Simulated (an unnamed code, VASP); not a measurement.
## AlP: VASP beside the unnamed code

One calculation is typed for both programs; each brings its own data sets and cutoff. How far apart do they land?

Calculated with the unnamed code; plane waves, with VASP 6.6.1 beside it; single point at PBE, dielectric response at PBE and single point at LDA.

The database entry behind the starting cell differs from later determinations by our own check (0.1 to 0.3 % short, probably kX units), so it need not match the best structure at ambient conditions.

## (1) The starting structure

The structure is cubic, space group F-43m (No. 216). Conventional cell: a = 5.451 Å, b = 5.451 Å, c = 5.451 Å, α = 90.00°, β = 90.00°, γ = 90.00°. Nearest to P lie 4 Al at 2.36 Å. Al has 4 P at 2.36 Å nearest. Farther neighbours are not listed.

## (2) VASP: single point, PBE

A single point gives forces, pressure and levels at one fixed geometry, so differences don't come from the geometry; what else differs is listed under the comparison.

Lines of VASP's logs that name or quote its potential files are left out.

INCAR

```
SYSTEM = AlP
PREC = Accurate
ENCUT = 400
EDIFF = 1E-07
NELM = 100
ISMEAR = 0
SIGMA = 0.05
LREAL = .FALSE.
ALGO = Normal
GGA = PE
NBANDS = 24
LWAVE = .FALSE.
LCHARG = .FALSE.
KPAR = 4
LOPTICS = .TRUE.
NEDOS = 2000
CSHIFT = 0.15
```

POSCAR

```
AlP
1.0
    0.0000000000      2.7255000000      2.7255000000
    2.7255000000      0.0000000000      2.7255000000
    2.7255000000      2.7255000000      0.0000000000
P Al
1 1
Direct
    0.7500000000      0.7500000000      0.7500000000
    0.0000000000      0.0000000000      0.0000000000
```

KPOINTS

```
Automatic mesh
0
Gamma
11 11 11
0 0 0
```

The projector-augmented-wave data sets are P and Al (PBE family, release 64).

Run with:

```bash
$ mpirun -np 4 vasp_std
```

Numbers of over 12 decimals in the logs are rounded to 6 here.

Output:

```text
[banner, memory and clock lines left out]
running    4 mpi-ranks, on    1 nodes
 distrk:  each k-point on    1 cores,    4 groups
 distr:  one band on    1 cores,    1 groups

 POSCAR found type information on POSCAR P Al
 POSCAR found :  2 types and       2 ions
 LDA part: xc-table for (Slater+PW92), standard interpolation
 POSCAR, INCAR and KPOINTS ok, starting setup
 FFT: planning ... GRIDC
 FFT: planning ... GRID_SOFT
 FFT: planning ... GRID
 WAVECAR not read
 entering main loop
       N       E                     dE             d eps       ncg     rms          rms(c)
DAV:   1     0.112606914421E+02    0.11261E+02   -0.21949E+03  2688   0.199E+02
DAV:   2    -0.100782900403E+02   -0.21339E+02   -0.20495E+02  3536   0.569E+01
DAV:   3    -0.107139636186E+02   -0.63567E+00   -0.63281E+00  3448   0.816E+00
DAV:   4    -0.107188597268E+02   -0.48961E-02   -0.48956E-02  3176   0.814E-01
DAV:   5    -0.107189413185E+02   -0.81592E-04   -0.81591E-04  3520   0.967E-02    0.454E+00
DAV:   6    -0.104103265439E+02    0.30861E+00   -0.37522E-01  3272   0.133E+00    0.292E+00
DAV:   7    -0.103664668622E+02    0.43860E-01   -0.15049E-01  3440   0.935E-01    0.138E+00
DAV:   8    -0.103671154519E+02   -0.64859E-03   -0.11673E-02  3120   0.283E-01    0.137E-01
DAV:   9    -0.103671436848E+02   -0.28233E-04   -0.50419E-04  3440   0.657E-02    0.687E-02
DAV:  10    -0.103672436397E+02   -0.99955E-04   -0.66365E-05  3184   0.227E-02    0.244E-02
DAV:  11    -0.103672736579E+02   -0.30018E-04   -0.31023E-05  3312   0.166E-02    0.174E-02
DAV:  12    -0.103672744820E+02   -0.82408E-06   -0.84043E-07  3400   0.302E-03    0.277E-03
DAV:  13    -0.103672747396E+02   -0.25753E-06   -0.19820E-07  3416   0.129E-03    0.271E-03
DAV:  14    -0.103672746674E+02    0.72167E-07   -0.14091E-08  2608   0.329E-04
   1 F= -.10367275E+02 E0= -.10367275E+02  d E =-.671590E-11
 optical routines
 imaginary and real dielectric function
 recalculating local potential from charge density
 direction            1
 direction            2
 direction            3
```

OUTCAR, selected parts (step 2):

```text
ion  position               nearest neighbor table
   1  0.750  0.750  0.750-   2 2.36   2 2.36   2 2.36   2 2.36
   2  0.000  0.000  0.000-   1 2.36   1 2.36   1 2.36   1 2.36

  LATTYP: Found a face centered cubic cell.
 ALAT       =     5.4510000000

 Subroutine GETGRP returns: Found 24 space group operations
 (whereof 24 operations were pure point group operations)

The static configuration has the point symmetry T_d .

 Found     56 irreducible k-points:

   k-points           NKPTS =     56   k-points in BZ     NKDIM =     56   number of bands    NBANDS=     24

   dimension x,y,z NGX =    28 NGY =   28 NGZ =   28
   dimension x,y,z NGXF=    56 NGYF=   56 NGZF=   56

   ENCUT  =  400.0 eV  29.40 Ry    5.42 a.u.   6.29  6.29  6.29*2*pi/ulx,y,z

   NELECT =       8.0000    total number of electrons

 k-points in reciprocal lattice and weights: Automatic mesh
   0.00000000  0.00000000  0.00000000       0.001
   0.09090909  0.00000000  0.00000000       0.006
   0.18181818  0.00000000  0.00000000       0.006
   0.27272727  0.00000000  0.00000000       0.006
   0.36363636  0.00000000  0.00000000       0.006
   0.45454545  0.00000000  0.00000000       0.006
   0.09090909  0.09090909  0.00000000       0.005
   0.18181818  0.09090909  0.00000000       0.018
   0.27272727  0.09090909  0.00000000       0.018
[...]
-0.36363636  0.45454545  0.18181818       0.018
  -0.27272727  0.45454545  0.18181818       0.018

 average (electrostatic) potential at core
       1 -82.5167       2 -74.9881

 E-fermi :   4.8259

 k-point     1 :       0.0000    0.0000    0.0000
  band No.  band energies     occupation
      1      -6.9084      2.00000
      2       4.6255      2.00000
      3       4.6255      2.00000
      4       4.6255      2.00000
      5       7.9740      0.00000
      6       9.1945      0.00000
      7       9.1945      0.00000
      8       9.1945      0.00000
      9      13.4675      0.00000
    ...

 k-point     2 :       0.0909    0.0000    0.0000
  band No.  band energies     occupation
      1      -6.8161      2.00000
      2       3.8940      2.00000
      3       4.5424      2.00000
      4       4.5424      2.00000
      5       8.3376      0.00000
      6       9.3580      0.00000
      7       9.3580      0.00000
      8       9.4002      0.00000
      9      13.1528      0.00000
    ...

 k-point     3 :       0.1818    0.0000    0.0000
  band No.  band energies     occupation
      1      -6.5474      2.00000
      2       2.5105      2.00000
      3       4.3456      2.00000
      4       4.3456      2.00000
      5       8.2280      0.00000
      6       9.6786      0.00000
      7       9.6786      0.00000
      8      10.5478      0.00000
      9      12.7998      0.00000
    ...

  Total        0.6661195      0.6661195      0.6661195      0.0000000      0.0000000      0.0000000
  in kB       26.3568926     26.3568926     26.3568926      0.0000000      0.0000000      0.0000000
  external PRESSURE =      26.3568926 kB  Pullay stress =       0.0000000 kB

  energy-cutoff  :      400.00
  volume of cell :       40.49
      direct lattice vectors                 reciprocal lattice vectors
     0.000000000  2.725500000  2.725500000    -0.183452578  0.183452578  0.183452578
     2.725500000  0.000000000  2.725500000     0.183452578 -0.183452578  0.183452578
     2.725500000  2.725500000  0.000000000     0.183452578  0.183452578 -0.183452578

 POSITION                                       TOTAL-FORCE (eV/Angst)
 -----------------------------------------------------------------------------------
      4.08825      4.08825      4.08825        -0.000000     -0.000000     -0.000000
      0.00000      0.00000      0.00000         0.000000      0.000000      0.000000
 -----------------------------------------------------------------------------------
    total drift:                                0.000000      0.000000      0.000000

  FREE ENERGIE OF THE ION-ELECTRON SYSTEM (eV)
  ---------------------------------------------------
  free  energy   TOTEN  =       -10.3672746674 eV

  energy  without entropy=      -10.3672746674  energy(sigma->0) =      -10.36727467

 plasma frequency squared (from intraband transitions) (eV^2)
  --------------------------------------------------------------------------------------
       0.000       0.000      -0.000
      -0.000       0.000       0.000
      -0.000      -0.000       0.000

[... 3 further parts left out ...]
```

## (3) the unnamed code: single point, PBE

The unnamed code runs on its default PAW (the set named soft_2) files.

The same cell, functional, mesh and smearing now go to the unnamed code, which takes its cutoff from its data sets.

input.yaml

```yaml
crystal:
  lattice:
    - [0.0, 2.7255, 2.7255]
    - [2.7255, 0.0, 2.7255]
    - [2.7255, 2.7255, 0.0]
  atoms:
    - { symbol: P, position: [0.75, 0.75, 0.75] }
    - { symbol: Al, position: [0.0, 0.0, 0.0] }
hamiltonian:
  xc: pbe
  pseudopotentials: { kind: paw }
kpoints:
  mp_grid: { grid: [11, 11, 11] }
scf:
  occupations: { method: gaussian, width: 0.05 }
  n_extra_bands: 4
output:
  forces: true
  stress: true
  eigenvalues: true
  write_density: true
  write_potential: true
  elf: true
  volumetric_format: npy
```

Run with:

```bash
$ dft run input.yaml --threads 2 --pin off --max-ram 4608MiB --backend cpu --events-out ev --progress --plain --runs-dir out
```

Output:

```text
scf.n_extra_bands = 4 over 4 filled bands (N_el = 8.0): the run solves 8 bands
Engine: dft, x86_64-unknown-linux-gnu
Pseudopotentials: kind: paw
Pseudopotential: P, paw, valence charge 5, recommended cutoff 420 eV (normal), P.paw
Pseudopotential: Al, paw, valence charge 3, recommended cutoff 420 eV (normal), Al.paw
Functional definition: PBE
  parameter kappa = 0.804
  parameter beta = 0.066725
  exchange = pbe_x(kappa = kappa, mu = beta*pi^2/3)
  correlation = pbe_c(beta = beta)
Crystal: 2 atoms, lattice volume = 40.492 Å³
Basis set: ecut = 420 eV, 749 PW (Γ), exchange–correlation on 54×54×54 points (8 copies of the dense FFT grid, shifted against one another)
Bands: 8, of which v1, the nominal top of the filled ones, is band 4 counted from 1 (3 counted from 0)
Symmetry: 24 space group operations
Space group: F-43m (ITA 216), of the structure as read, at distance tolerance 3.4e-5 Å
k-points: 56 of 1331 (time reversal used)
Non-local potential: P, projectors of the file, l = 0: 2, l = 1: 2, l = 2: 2
Non-local potential: Al, projectors of the file, l = 0: 2, l = 1: 2, l = 2: 1
PAW form: soft (Blöchl's): semilocal exchange-correlation on the pseudo side does not see the compensation charge
PAW one-centre angular grid: P, 110 points (default); XC on 64 Gauss nodes
PAW one-centre angular grid: Al, 110 points (default); XC on 64 Gauss nodes
Initial density: superposition of atomic densities (neutral atoms: chi_scale 0, normalization atom), corrected by the library's trained network
Initial wavefunctions: pseudopotential atomic-orbital guess
Functional: x = pbe(κ = 0.804, μ = 0.219515), c = pbe(β = 0.066725)
SCF iter   1: F=—  HF=-1294.433574 eV  |F-HF|=—  |Δ(HF+E_count)|=         —  Δρ=1.26e-3  dr2=1.04e-3  ethr=1.77e-3  ⟨swp⟩=6.1  Hψ=4183  notcnv=0
preconditioner: auto → none  [insulator: Δε(μ)=1.610 eV  Ē_g=9.994 eV  σ=0.050 eV  W_gap=1.00  n_scr=8 (ndim 8)  ℏωp=16.5 eV  f_vac=0.000  D(μ)=0.00/eV (n_scr^D=0)  ε∞_Penn≈3.7]
SCF iter   2: F=—  HF=-1294.433500 eV  |F-HF|=—  |Δ(HF+E_count)|=   7.37e-5  Δρ=3.73e-4  dr2=4.25e-5  ethr=1.30e-5  ⟨swp⟩=2.2  Hψ=1162  notcnv=0
SCF iter   3: F=—  HF=-1294.433561 eV  |F-HF|=—  |Δ(HF+E_count)|=   6.10e-5  Δρ=1.54e-4  dr2=6.05e-6  ethr=5.32e-7  ⟨swp⟩=2.3  Hψ=666  notcnv=0
SCF iter   4: F=—  HF=-1294.433572 eV  |F-HF|=—  |Δ(HF+E_count)|=   1.03e-5  Δρ=1.49e-5  dr2=1.38e-7  ethr=7.57e-8  ⟨swp⟩=2.4  Hψ=666  notcnv=0
iter 5 did not close the SCF: its close was put off for the readings that it lacked (scf_convergence_deferred on its scf_iter line)
SCF iter   5: F=-1294.433572 eV  HF=-1294.433572 eV  |F-HF|=5.54e-10  |Δ(HF+E_count)|=   3.93e-8  Δρ=2.79e-6  dr2=3.41e-9  ethr=1.73e-9  ⟨swp⟩=2.3  Hψ=685  notcnv=0
SCF iter   6: F=-1294.433572 eV  HF=-1294.433572 eV  |F-HF|=2.13e-10  |Δ(HF+E_count)|=   1.78e-9  Δρ=9.37e-7  dr2=4.89e-10  ethr=4.27e-11  ⟨swp⟩=6.8  Hψ=3241  notcnv=0
SCF 1 converged in 6 iterations: F = -1294.433572 eV  dr2 = 4.89e-10
  greatest PAW one-centre occupation: 0.781 electrons in one spin orbital (limit 2), on the P atom at site 0 (counted from 0), in its partial waves of l = 0
SCF converged after 6 iterations
Free energy (F): -1294.433572 eV
Harris-Foulkes:  -1294.433572 eV  (|F-HF|=2.13e-10)
Internal energy: -1294.433572 eV  (E = F + TS)
E sigma→0 (E₀):  -1294.433572 eV
Fermi energy:    5.903932 eV
--- Per-component energies (eV) ---
  E_band       = 5.121160
  E_kinetic    = 94.097139
  E_local      = -81.839888  (includes V_loc(G=0)·N_el)
  E_nonlocal   = 44.716242
  E_hartree    = 24.885294
  E_xc         = -101.667988
  E_vxc        = -90.226393  (∫ρ·V_xc dr)
  E_paw        = -1036.950458  (= ΣΔE_a)
  E_vpaw       = -11.396421  (= ΣTr[D̂ρ^β])
  E_aug_tail   = 0.000001  (compensation charges beyond the density's cutoff)
  E_ewald      = -237.673915
  E_smearing   = -0.000000  (= −TS)
  E_closure    = 0.000000  (closes the sum)
  Σ components = -1294.433572   (vs F -1294.433572, Δ=0.00e0)
--- Forces (eV/Å), atoms counted from 1 ---
  atom   1  P      0.00000000     0.00000000    -0.00000000
  atom   2  Al    -0.00000000     0.00000000     0.00000000
  max |Σ_I F_I| component: 5.55e-17 eV/Å
--- Stress (GPa, compression-positive) ---
        2.737721       0.000000      -0.000000
        0.000000       2.737721       0.000000
       -0.000000       0.000000       2.737721
  P = ⅓ Tr σ = 2.7377 GPa (27.377 kbar)
--- Band table (eV; the first three rows and the last of 56) ---
  k-point 0: bands = ["-6.4362", "5.0919", "5.0919", "5.0919", "8.4420", "9.6628", "9.6628", "9.6628"]
  k-point 1: bands = ["-6.3440", "4.3614", "5.0090", "5.0090", "8.8059", "9.8253", "9.8253", "9.8670"]
  k-point 2: bands = ["-6.0756", "2.9793", "4.8128", "4.8128", "8.6972", "10.1442", "10.1442", "11.0129"]
  k-point 55: bands = ["-4.0611", "0.1624", "1.7848", "2.5332", "9.1352", "10.7295", "11.6400", "11.8652"]
```

Elapsed: 0.97 s, on 2 threads of Intel Xeon 6975P-C (Granite Rapids), shared host; peak memory 0.35 GiB; 1.5 s of CPU time.

The run ends at a pressure of 2.74 GPa.

## (4) Differences

Known differences besides the PAW data sets themselves: the cutoff is 420 eV in the unnamed code and 400 eV in VASP; VASP leaves aspherical gradient terms in its spheres out (LASPH is not set), the unnamed code keeps them. Total energies have different zeros and are not compared.

Compared:

```
              quantity  unnamed  VASP  difference
        pressure (GPa)    2.74   2.64       +0.10
gap on the k mesh (eV)   1.625  1.623      +0.002
```

The unnamed code's pressure holds a Pulay correction of 0.03 GPa; VASP's holds none.

## (5) the unnamed code: dielectric response, PBE

The response to a field tests empty states and converges slowly with the mesh.

input.yaml, the sections that differ from step 3:

```yaml
scf:
  occupations: { method: fixed }
dielectric:
  method: response
# crystal, hamiltonian, kpoints: as in step 3
# output: removed
```

Output:

```text
[...]
Crystal: 2 atoms, lattice volume = 40.492 Å³
Basis set: ecut = 420 eV, 749 PW (Γ), exchange–correlation on 54×54×54 points (8 copies of the dense FFT grid, shifted against one another)
Bands: 8, of which v1, the nominal top of the filled ones, is band 4 counted from 1 (3 counted from 0)
Symmetry: 24 space group operations
k-points: 216 of 1331 (irreducible under 4 space group operations, time reversal used)
[...]
site 0:
        -2.22670   -0.00000    0.00000
        -0.00000   -2.22670   -0.00000
         0.00000   -0.00000   -2.22670
    site 1:
         2.22670    0.00000   -0.00000
         0.00000    2.22670    0.00000
        -0.00000    0.00000    2.22670
  Z* charge neutrality: 3.162e-4 e pre-enforcement
  solved inside a basis spanned on kpoints, on 12×12×12 k-points, its susceptibility summed on 16×16×16: ε∞ is read to err by 2.2e-2, Z* by 7.4e-3 e (field_mesh: kpoints solves on kpoints); Z* is corrected for what the basis lacks
[key lines of the parts left out:]
SCF converged after 7 iterations
Free energy (F): -1294.433572 eV
Fermi energy:    5.091873 eV
```

Wall time 12 s (2 threads); peak memory 0.55 GiB.

## (6) VASP: dielectric response, PBE

The same cell, functional and mesh now go to VASP, with its own data sets and cutoff.

INCAR

```
SYSTEM = AlP
PREC = Accurate
ENCUT = 400
EDIFF = 1E-08
NELM = 100
ISMEAR = 0
SIGMA = 0.01
LREAL = .FALSE.
ALGO = Normal
GGA = PE
NBANDS = 10
LWAVE = .FALSE.
LCHARG = .FALSE.
KPAR = 4
LEPSILON = .TRUE.
```

POSCAR is that of step 2.

KPOINTS is that of step 2.

Run with:

```bash
$ mpirun -np 4 vasp_std
```

Output:

```text
[... set-up lines as in an earlier step ...]
 entering main loop
       N       E                     dE             d eps       ncg     rms          rms(c)
DAV:   1     0.868782001477E+01    0.86878E+01   -0.27223E+03  1120   0.486E+02
DAV:   2    -0.101041846712E+02   -0.18792E+02   -0.17950E+02  1564   0.847E+01
DAV:   3    -0.107137766249E+02   -0.60959E+00   -0.60897E+00  1350   0.154E+01
DAV:   4    -0.107188705818E+02   -0.50940E-02   -0.50935E-02  1408   0.174E+00
[...]
DAV:  14    -0.103672746855E+02    0.51197E-07   -0.23737E-08  1268   0.856E-04    0.130E-03
DAV:  15    -0.103672746629E+02    0.22541E-07   -0.47538E-09   696   0.359E-04    0.336E-04
DAV:  16    -0.103672746583E+02    0.46464E-08   -0.72863E-10   624   0.159E-04
   1 F= -.10367275E+02 E0= -.10367275E+02  d E =-.183863E-34
 Linear response reoptimize wavefunctions to high precision
DAV:   1    -0.103672746581E+02    0.23783E-09   -0.11310E-10   784   0.656E-05
DAV:   2    -0.103672746581E+02    0.38654E-11   -0.12599E-11   616   0.258E-05
 Linear response G [H, r] |phi>, progress :
  Direction:   1
[...]
RMM:  11    -0.874342022435E+00    0.21582E-05    0.11079E-07  7192   0.198E-04    0.526E-05
RMM:  12    -0.874343612422E+00   -0.15900E-05    0.21206E-07  5332   0.487E-05    0.914E-06
 change of polarisation eV/A/(eV/A) component  2 :     0.353     1.592     0.271
 dielectric tensor                  component  2 :     1.576     8.113     1.209
 Linear response to external field, progress :
  Direction:   3
       N       E                     dE             d eps       ncg     rms          rms(c)
RMM:   1    -0.839982877140E+00   -0.83998E+00   -0.33612E+00  9916   0.328E+00
RMM:   2    -0.868570677702E+00   -0.28588E-01   -0.12352E-02  7040   0.644E-01    0.144E+00
RMM:   3    -0.819835979257E+00    0.48735E-01   -0.42363E-02  6976   0.931E-01    0.751E-01
RMM:   4    -0.848404363521E+00   -0.28568E-01   -0.28106E-02  7101   0.800E-01    0.222E-01
[...]
RMM:  10    -0.874344182088E+00    0.37757E-05   -0.10199E-07  7763   0.440E-04    0.363E-04
RMM:  11    -0.874342024672E+00    0.21574E-05   -0.49176E-08  7210   0.198E-04    0.526E-05
RMM:  12    -0.874343612810E+00   -0.15881E-05    0.14422E-08  5353   0.488E-05    0.914E-06
 change of polarisation eV/A/(eV/A) component  3 :     0.292     0.399     1.592
 dielectric tensor                  component  3 :     1.306     1.784     8.113
 Born effective charges drift removed
```

OUTCAR, selected parts (step 6):

```text
  Total        0.6662249      0.6662249      0.6662249      0.0000000      0.0000000      0.0000000
  in kB       26.3610624     26.3610624     26.3610624      0.0000000      0.0000000      0.0000000
  external PRESSURE =      26.3610624 kB  Pullay stress =       0.0000000 kB

 POSITION                                       TOTAL-FORCE (eV/Angst)
 -----------------------------------------------------------------------------------
      4.08825      4.08825      4.08825         0.000000      0.000000      0.000000
      0.00000      0.00000      0.00000        -0.000000     -0.000000     -0.000000
 -----------------------------------------------------------------------------------
    total drift:                                0.000000      0.000000      0.000000

 MACROSCOPIC STATIC DIELECTRIC TENSOR (including local field effects in DFT)
 ------------------------------------------------------
           8.113380    -0.000000     0.000000
          -0.000000     8.113380    -0.000000
          -0.000000     0.000000     8.113380
 ------------------------------------------------------

[... 1 part as in an earlier step ...]

[... 1 further part left out ...]
```

[end of part 1 of 2]

[Lines on the potential files, build, host, timing and source positions are cut from VASP's logs without a mark.]

[Logs are printed without paths, hosts, clocks, repeated set-up lines and the standing remarks that a program may print on its own settings, such as how far it seeks lower states.]

[Hosts, paths, dates, database ids (printed as entryN), source tags and the programs' standing remarks are cut or masked in the printed files.]
